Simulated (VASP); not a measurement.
# Na3In (I4/mmm) in VASP: single point with r2SCAN

Aim: the single point of Na3In with r2SCAN.

All numbers are computed with VASP 6.6.1; they aren't measurements. Logs are shortened: lines on timing, memory, paths and dates and some standing lists are left out, and cuts for length are marked.

## 1. The cell of the first run

It takes space group I4/mmm (No. 139, tetragonal). Conventional cell: a = 5.502 Å, b = 5.502 Å, c = 7.547 Å, α = 90.00°, β = 90.00°, γ = 90.00°. Na (site symmetry -4m2) has 10 Na at 3.34 to 3.89 Å and 4 In at 3.34 Å within 4.4 Å. Na (site symmetry 4/mmm) has 8 Na at 3.34 Å and 6 In at 3.77 to 3.89 Å within 4.4 Å. Within 4.4 Å of In (site symmetry 4/mmm) lie 14 Na at 3.34 to 3.89 Å.

## 2. Single point, r2SCAN

POSCAR reads:

```
Na3In
1.0
    0.0000000000      3.8904590000      3.7737452300
    3.8904590000      0.0000000000      3.7737452300
    3.8904590000      3.8904590000      0.0000000000
Na In
3 1
Direct
    0.2500000000      0.2500000000      0.2500000000
    0.7500000000      0.7500000000      0.7500000000
    0.5000000000      0.5000000000      0.5000000000
    0.0000000000      0.0000000000      0.0000000000
```

INCAR.step1 reads:

```
SYSTEM = Na3In
ALGO = Normal
EDIFF = 1E-4
ENCUT = 520
GGA = PE
ISMEAR = 1
LASPH = .True.
LCHARG = .False.
LREAL = .False.
LWAVE = .True.
NBANDS = 25
NELM = 100
PREC = Accurate
SIGMA = 0.1
```

INCAR.step2 reads:

```
SYSTEM = Na3In
ALGO = Normal
EDIFF = 1E-6
ENCUT = 520
ISIF = 2
ISMEAR = 1
ISTART = 1
LASPH = .True.
LCHARG = .False.
LMIXTAU = .True.
LREAL = .False.
LWAVE = .False.
METAGGA = R2SCAN
NBANDS = 25
NELM = 100
PREC = Accurate
SIGMA = 0.1
```

KPOINTS reads:

```
k-points
0
Gamma
  8 8 8
  0 0 0
```

Potentials or basis: VASP PAW PBE potentials, release 64 (Na_pv, In_d).

Launch:

```sh
> cat potpaw_PBE.64/Na_pv/POTCAR potpaw_PBE.64/In_d/POTCAR > POTCAR
> cp INCAR.step1 INCAR
> mpirun -np 1 vasp_std > vasp.out
> cp INCAR.step2 INCAR
> mpirun -np 1 vasp_std > vasp.out
```

OUTCAR:

```text
SYSTEM = Na3In
   EDIFF = 1E-6
   ENCUT = 520
   ISIF = 2
   ISMEAR = 1
   ISTART = 1
   LASPH = .True.
   LREAL = .False.
   METAGGA = R2SCAN
   NELM = 100
   PREC = Accurate

 ion  position               nearest neighbor table
   1  0.250  0.250  0.250-   4 3.34   4 3.34   4 3.34   4 3.34
   2  0.750  0.750  0.750-   4 3.34   4 3.34   4 3.34   4 3.34
   3  0.500  0.500  0.500-
   4  0.000  0.000  0.000-   2 3.34   1 3.34   2 3.34   1 3.34   2 3.34   2 3.34   1 3.34   1 3.34

  LATTYP: Found a body centered tetragonal cell.
 ALAT       =     5.5019398817
 C/A-ratio  =     1.3717871555

  Lattice vectors:

 A1 = (   0.0000000000,  -3.8904590000,  -3.7737452300)
 A2 = (   0.0000000000,   3.8904590000,  -3.7737452300)
 A3 = (   3.8904590000,   0.0000000000,   3.7737452300)

Analysis of symmetry for initial positions (statically):
=====================================================================
 Subroutine PRICEL returns:
 Original cell was already a primitive cell.

 Routine SETGRP: Setting up the symmetry group for a
 body centered tetragonal supercell.

 Subroutine GETGRP returns: Found 16 space group operations
 (whereof 16 operations were pure point group operations)
 out of a pool of 16 trial point group operations.

The static configuration has the point symmetry D_4h.

Analysis of symmetry for dynamics (positions and initial velocities):
=====================================================================
 Subroutine PRICEL returns:
 Original cell was already a primitive cell.

 Routine SETGRP: Setting up the symmetry group for a
 body centered tetragonal supercell.

 Subroutine GETGRP returns: Found 16 space group operations
 (whereof 16 operations were pure point group operations)
 out of a pool of 16 trial point group operations.

The dynamic configuration has the point symmetry D_4h.

 Subroutine INISYM returns: Found 16 space group operations
 (whereof 16 operations are pure point group operations),
 and found     1 'primitive' translations

----------------------------------------------------------------------------------------

                                     Primitive cell

  volume of cell :     114.2363

  direct lattice vectors                    reciprocal lattice vectors
     0.000000000  3.890459000  3.773745230    -0.128519540  0.128519540  0.132494371
     3.890459000  0.000000000  3.773745230     0.128519540 -0.128519540  0.132494371
     3.890459000  3.890459000  0.000000000     0.128519540  0.128519540 -0.132494371

  length of vectors
     5.420039141  5.420039141  5.501939882     0.224920658  0.224920658  0.224920658

  position of ions in fractional coordinates (direct lattice)
     0.250000000  0.250000000  0.250000000
     0.750000000  0.750000000  0.750000000
     0.500000000  0.500000000  0.500000000
     0.000000000  0.000000000  0.000000000

  ion indices of the primitive-cell ions
   primitive index   ion index
                 1           1
                 2           2
                 3           3
                 4           4

----------------------------------------------------------------------------------------

 KPOINTS: k-points

Automatic generation of k-mesh.
 Grid dimensions read from file:
 generate k-points for:    8    8    8

 Generating k-lattice:

  Cartesian coordinates                     Fractional coordinates (reciprocal lattice)
    -0.016064942  0.016064942  0.016561796     0.125000000  0.000000000  0.000000000
     0.016064942 -0.016064942  0.016561796     0.000000000  0.125000000  0.000000000
     0.016064942  0.016064942 -0.016561796     0.000000000  0.000000000  0.125000000

  Length of vectors
     0.028115082  0.028115082  0.028115082

  Shift w.r.t. Gamma in fractional coordinates (k-lattice)
     0.000000000  0.000000000  0.000000000

 Subroutine IBZKPT returns following result:
 ===========================================

 Found     59 irreducible k-points:

 Following reciprocal coordinates:
            Coordinates               Weight
  0.000000  0.000000  0.000000      1.000000
  0.125000  0.000000  0.000000      8.000000
  0.250000  0.000000  0.000000      8.000000
  0.375000  0.000000  0.000000      8.000000
  0.500000  0.000000  0.000000      4.000000
  0.125000  0.125000  0.000000      2.000000
[... 16 lines left out ...]
  0.250000  0.000000  0.125000     16.000000
  0.375000  0.000000  0.125000     16.000000
 [... further k-points ...]
   k-points           NKPTS =     59   k-points in BZ     NKDIM =     59   number of bands    NBANDS=     25
   number of dos      NEDOS =    301   number of ions     NIONS =      4
   total plane-waves  NPLWV =  67200
   dimension x,y,z NGX =    40 NGY =   40 NGZ =   42
   dimension x,y,z NGXF=    80 NGYF=   80 NGZF=   84
   ions per type =               3   1
   NGX,Y,Z   is equivalent  to a cutoff of  12.27, 12.27, 12.69 a.u.
   NGXF,Y,Z  is equivalent  to a cutoff of  24.54, 24.54, 25.38 a.u.
 SYSTEM =  Na3In
   PREC   = accura    normal or accurate (medium, high low for compatibility)
   ISTART =      1    job   : 0-new  1-cont  2-samecut
   ICHARG =      0    charge: 1-file 2-atom 10-const
   ISPIN  =      1    spin polarized calculation?
   LNONCOLLINEAR =      F non collinear calculations
   LSORBIT =      F    spin-orbit coupling
   LASPH  =      T    aspherical Exc in radial PAW
   ENCUT  =  520.0 eV  38.22 Ry    6.18 a.u.  10.08 10.08 10.23*2*pi/ulx,y,z
   NELM   =    100;   NELMIN=  2; NELMDL=  0     # of ELM steps
   EDIFF  = 0.1E-05   stopping-criterion for ELM
   LREAL  =      F    real-space projection
   EDIFFG = 0.1E-04   stopping-criterion for IOM
   NSW    =      0    number of steps for IOM
   IBRION =     -1    ionic relax: 0-MD 1-quasi-New 2-CG
   NFREE  =      0    steps in history (QN), initial steepest desc. (CG)
   ISIF   =      2    stress and relaxation
   ISYM   =      2    0-nonsym 1-usesym 2-fastsym
   POTIM  = 0.5000    time-step for ionic-motion
   TEBEG  =    0.0;   TEEND  =   0.0 temperature during run
   PSTRESS=    0.0 pullay stress
   NELECT =      34.0000    total number of electrons
   NUPDOWN=      -1.0000    fix difference up-down
   EMIN   =  10.00;   EMAX   =-10.00  energy-range for DOS
   EFERMI =   0.00;   METHOD = LEGACY
   ISMEAR =     1;   SIGMA  =   0.10  broadening in eV -4-tet -1-fermi 0-gaus
   EFERMI_NEDOS =   21; number of points for ismear=-14 and -15
   IALGO  =     38    algorithm
   IMIX   =      4    mixing-type and parameters
     AMIX     =   0.40;   BMIX     =  1.00
     AMIX_MAG =   1.60;   BMIX_MAG =  1.00
  volume/ion in A,a.u.               =      28.56       192.73
  Fermi-wavevector in a.u.,A,eV,Ry     =   1.093032  2.065532 16.255151  1.194720
  Thomas-Fermi vector in A             =   2.229310
   LORBIT       =      0    0 simple, 1 ext, 2 COOP (PROOUT), +10 PAW based schemes
   METAGGA = R2SCAN    functional components
   LHFCALC =     F    Hartree Fock is set to
   AEXX    =    0.0000 exact exchange contribution
   IVDW    =     0    specifies the selected vdW correction
   LEPSILON=     F    determine dielectric tensor
   LRPA    =     F    only Hartree local field effects (RPA)
 non-spin polarized calculation
 Methfessel and Paxton  Order N= 1 SIGMA  =   0.10
  energy-cutoff  :      520.00
  volume of cell :      114.24
 maximum number of plane-waves:      3100
   NGX = 21   NGY = 21   NGZ = 21

 number of electron      33.9999983 magnetization

 Free energy of the ion-electron system (eV)
  ---------------------------------------------------
  ext. energy  EPLUGINS =         0.00000000
  ---------------------------------------------------
  free energy    TOTEN  =       -33.61075208 eV

  energy without entropy =      -33.61094727  energy(sigma->0) =      -33.61081714

 E-fermi :   2.2085     XC(G=0):  -8.4111

 val. band max:        2.2060965477   @ k =   0.3750   0.2500   0.0000
 cond. band min:       2.2100779448   @ k =  -0.3750  -0.0000   0.3750
 fundamental gap:      0.0039813971
 Fermi energy:         2.2085358929

 k-point     1 :       0.0000    0.0000    0.0000
  band No.  band energies     occupation
      1     -23.7443      2.00000
      2     -23.7438      2.00000
      3     -23.7391      2.00000
      4     -23.2691      2.00000
      5     -23.2636      2.00000
      6     -23.2629      2.00000
[... 17 lines left out ...]
     24       7.8472      0.00000
     25       7.8847      0.00000

 k-point     2 :       0.1250    0.0000    0.0000
  band No.  band energies     occupation
      1     -23.7444      2.00000
      2     -23.7438      2.00000
      3     -23.7392      2.00000
      4     -23.2684      2.00000
      5     -23.2631      2.00000
      6     -23.2624      2.00000
[... 17 lines left out ...]
     24       7.0311      0.00000
     25       7.8917      0.00000

 k-point     3 :       0.2500    0.0000    0.0000
  band No.  band energies     occupation
      1     -23.7446      2.00000
      2     -23.7440      2.00000
      3     -23.7394      2.00000
      4     -23.2666      2.00000
      5     -23.2618      2.00000
      6     -23.2610      2.00000
[... 17 lines left out ...]
     24       7.2198      0.00000
     25       7.7450      0.00000

 k-point     4 :       0.3750    0.0000    0.0000
  band No.  band energies     occupation
      1     -23.7448      2.00000
      2     -23.7441      2.00000
      3     -23.7396      2.00000
      4     -23.2639      2.00000
      5     -23.2600      2.00000
      6     -23.2593      2.00000
[... 17 lines left out ...]
     24       8.3002      0.00000
     25       9.1112      0.00000

 k-point     5 :       0.5000    0.0000    0.0000
  band No.  band energies     occupation
      1     -23.7449      2.00000
      2     -23.7441      2.00000
      3     -23.7397      2.00000
      4     -23.2614      2.00000
      5     -23.2606      2.00000
      6     -23.2583      2.00000
[... 17 lines left out ...]
     24       9.3487      0.00000
     25       9.9906      0.00000

 k-point     6 :       0.1250    0.1250    0.0000
  band No.  band energies     occupation
      1     -23.7445      2.00000
      2     -23.7439      2.00000
      3     -23.7391      2.00000
      4     -23.2665      2.00000
      5     -23.2635      2.00000
      6     -23.2630      2.00000
[... 17 lines left out ...]
     24       7.6863      0.00000
     25       8.1345      0.00000
[... 393 lines left out ...]
 k-point    21 :       0.5000    0.5000    0.0000
  band No.  band energies     occupation
      1     -23.7455      2.00000
      2     -23.7449      2.00000
      3     -23.7389      2.00000
      4     -23.2725      2.00000
      5     -23.2638      2.00000
      6     -23.2631      2.00000
[... 17 lines left out ...]
     24      10.3082      0.00000
     25      10.7979      0.00000

 k-point    22 :       0.1250    0.0000    0.1250
  band No.  band energies     occupation
      1     -23.7444      2.00000
      2     -23.7438      2.00000
      3     -23.7393      2.00000
      4     -23.2691      2.00000
      5     -23.2633      2.00000
      6     -23.2612      2.00000
[... 17 lines left out ...]
     24       7.9125      0.00000
     25       8.1103      0.00000

 k-point    23 :       0.2500    0.0000    0.1250
  band No.  band energies     occupation
      1     -23.7446      2.00000
      2     -23.7438      2.00000
      3     -23.7395      2.00000
      4     -23.2684      2.00000
      5     -23.2628      2.00000
      6     -23.2591      2.00000
[... 17 lines left out ...]
     24       7.7381      0.00000
     25       8.2624      0.00000

 k-point    24 :       0.3750    0.0000    0.1250
  band No.  band energies     occupation
      1     -23.7447      2.00000
      2     -23.7440      2.00000
      3     -23.7397      2.00000
      4     -23.2666      2.00000
      5     -23.2616      2.00000
      6     -23.2591      2.00000
[... 17 lines left out ...]
     24       8.6145      0.00000
     25       9.1063      0.00000

 [... further k-points ...]

------------------------ aborting loop because EDIFF is reached ----------------------------------------

  FORCE on cell =-STRESS in cart. coord.  units (eV):
  Direction    XX          YY          ZZ          XY          YZ          ZX
  --------------------------------------------------------------------------------------
  -------------------------------------------------------------------------------------
  Total        0.2439280      0.2439280      0.2648479      0.0000000      0.0000000      0.0000000
  in kB        3.4211173      3.4211173      3.7145214      0.0000000      0.0000000      0.0000000
  external PRESSURE =       3.5189187 kB  Pullay stress =       0.0000000 kB

 VOLUME and BASIS-vectors are now :
 -----------------------------------------------------------------------------
  energy-cutoff  :      520.00
  volume of cell :      114.24
      direct lattice vectors                 reciprocal lattice vectors
     0.000000000  3.890459000  3.773745230    -0.128519540  0.128519540  0.132494371
     3.890459000  0.000000000  3.773745230     0.128519540 -0.128519540  0.132494371
     3.890459000  3.890459000  0.000000000     0.128519540  0.128519540 -0.132494371

 POSITION                                       TOTAL-FORCE (eV/Angst)
 -----------------------------------------------------------------------------------
      1.94523      1.94523      1.88687         0.000000     -0.000000      0.000000
      5.83569      5.83569      5.66062        -0.000000      0.000000     -0.000000
      3.89046      3.89046      3.77375        -0.000000      0.000000      0.000000
      0.00000      0.00000      0.00000        -0.000000      0.000000      0.000000
 -----------------------------------------------------------------------------------
    total drift:                               -0.000000      0.000000      0.000000

  FREE ENERGIE OF THE ION-ELECTRON SYSTEM (eV)
  ---------------------------------------------------
  free  energy   TOTEN  =       -33.6107520758 eV

  energy  without entropy=      -33.6109472736  energy(sigma->0) =      -33.61081714
```

Wall time 8.5 min (1 thread of Intel Xeon Platinum 8259CL at 2.50GHz (Skylake/Cascade Lake), shared host); peak memory 0.36 GiB.

What came out:

```
Free energy            : -33.6108 eV
Pressure               : 0.4 GPa
Band gap on the k mesh : zero (bands 17 and 18 overlap by 2.24 eV)
```

Caveat: the PAW data sets were made with another functional, which shifts forces and pressure a little; spin-orbit coupling is left out, which moves the levels of the heavy elements.
